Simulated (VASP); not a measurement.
Input of a VASP 6.6.1 run:

INCAR

```
SYSTEM = CuSiPb
PREC = Accurate
ENCUT = 600
EDIFF = 1E-7
ISMEAR = 0
SIGMA = 0.1
LREAL = .FALSE.
LASPH = .TRUE.
NELM = 100
ALGO = Fast
ISIF = 3
LWAVE = .FALSE.
LCHARG = .FALSE.
GGA = PE
IBRION = 2
NSW = 80
EDIFFG = -0.01
```

File KPOINTS:

```
Automatic mesh
0
G
  12 12 10
  0 0 0
```

The input POSCAR:

```
CuSiPb
1.0
    4.0465831843      0.0000000000      0.0000000000
   -2.0232915922      3.5044438362      0.0000000000
    0.0000000000      0.0000000000      4.4124344733
Pb Si Cu
1 1 1
Direct
    0.3333333333      0.6666666667      0.0000000000
    0.6666666667      0.3333333333      0.5000000000
    0.0000000000      0.0000000000      0.5000000000
```

Potentials or basis: VASP PAW PBE potentials, release 64 (Pb_d, Si, Cu).

Run with:

```console
$ cat potpaw_PBE.64/Pb_d/POTCAR potpaw_PBE.64/Si/POTCAR potpaw_PBE.64/Cu/POTCAR > POTCAR
$ mpirun -np 1 vasp_std > vasp.out
```

(1) Estimate the relaxed cell.

(2) Predict the relaxed volume.

(3) Estimate the band gap on the k mesh.

(4) Predict the space group after relaxing (to 0.05 Å).

## Answers

(1) a = 4.087 Å, b = 4.087 Å, c = 4.307 Å, α = 90.00°, β = 90.00°, γ = 120.00°.

(2) 20.77 Å³/atom.

(3) none (metal or under the smearing width).

(4) P-6m2 (No. 187).

Run time: the PBE cell relaxation behind this (3 atoms in its input) took 5.5 min of wall time on one MPI rank of Intel Xeon 6975P-C (Granite Rapids). The host was shared with other jobs, which can slow a run.
